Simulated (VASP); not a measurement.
# ScIn: relaxation of the atoms with PBE+TS

ScIn, a slab with vacuum:

```
In Sc
1.0
     3.19494    0.00000    0.00000
     0.00000    3.19494    0.00000
     0.00000    0.00000   25.94934
In Sc
3 3
Direct
  0.50000 0.50000 0.28902
  0.50000 0.50000 0.45780
  0.50000 0.50000 0.62659
  0.00000 0.00000 0.37341
  0.00000 0.00000 0.54220
  0.00000 0.00000 0.71098
```

| Item | Value |
| --- | --- |
| Program | VASP 6.6.1 |
| Task | relaxation of the atoms |
| Functional | PBE |
| Dispersion | TS |
| Potentials or basis | VASP PAW PBE potentials, release 64 (In_d, Sc_sv) |
| Cutoff | 520 eV |
| k mesh | 6 × 6 × 1 |
| Occupations | fermi-dirac, width 0.05 eV |
| Spin | no spin polarisation |
| Dipole correction | yes |
| Atoms held fixed (from 0) | [0, 3, 1] |
| Further INCAR settings | ALGO = Fast; EDIFF = 1e-06; IBRION = 2; EDIFFG = -0.005; NSW = 60 |

- Energy gained by relaxing: 9.2 meV/atom
- Ionic steps: 20
- Band gap on the k mesh: none (metal or under the smearing width)
- Hirshfeld charges: In -0.06, -0.15, -0.19; Sc +0.14, +0.15, +0.11 e
- Dispersion energy per atom: -0.547 eV

Step by step:
```
step  energy change (eV)  largest force (eV/Å)  pressure (GPa)
   1              0.0000                0.4190           -2.61
   2             -0.0047                0.4193           -2.57
   3             -0.0153                0.4187           -2.45
   4             -0.0195                0.4365           -2.17
   5             -0.0207                0.4200           -2.25
   6             -0.0260                0.4209           -2.20
   7             -0.0372                0.4128           -2.07
   8             -0.0392                0.4078           -1.79
   9             -0.0417                0.4094           -1.89
  10             -0.0490                0.4216           -1.83
  11             -0.0551                0.4564           -1.65
  12             -0.0552                0.4535           -1.66
  13             -0.0551                0.4542           -1.66
  14             -0.0551                0.4527           -1.65
  15             -0.0552                0.4530           -1.65
  16             -0.0551                0.4524           -1.65
  17             -0.0551                0.4534           -1.65
  18             -0.0551                0.4530           -1.65
  19             -0.0551                0.4528           -1.64
  20             -0.0551                0.4535           -1.64
```

Final structure:
```cif
data_structure
_symmetry_space_group_name_H-M 'P 1'
_symmetry_Int_Tables_number 1
_cell_length_a 3.1949
_cell_length_b 3.1949
_cell_length_c 25.9493
_cell_angle_alpha 90.000
_cell_angle_beta 90.000
_cell_angle_gamma 90.000
_cell_volume 264.88
loop_
_atom_site_label
_atom_site_type_symbol
_atom_site_fract_x
_atom_site_fract_y
_atom_site_fract_z
_atom_site_occupancy
In1 In 0.50000 0.50000 0.28902 1
In2 In 0.50000 0.50000 0.45780 1
In3 In 0.50000 0.50000 0.61795 1
Sc1 Sc 0.00000 0.00000 0.37341 1
Sc2 Sc 0.00000 0.00000 0.53773 1
Sc3 Sc 0.00000 0.00000 0.69737 1
```

Levels at points of the mesh, in eV from the Fermi level:
```tsv
k point	band 33	band 34	band 35	band 36	band 37	band 38	band 39	band 40
(0.00, 0.00, 0.00)	-1.65	-0.19	-0.14	-0.10	-0.09	0.22	0.91	1.39
(0.50, 0.00, 0.00)	-2.51	-1.43	-1.11	-0.43	-0.01	0.14	0.15	0.28
(0.50, 0.50, 0.00)	-1.56	-1.56	-0.66	-0.66	-0.37	0.73	0.96	1.05
```

It took 35 min on 1 thread of AMD EPYC 9R45 96-Core Processor (Zen 5), with other jobs on the host, peak memory 0.37 GiB.

Caveat: atom-pairwise D2, TS and ULG terms overbind metals.
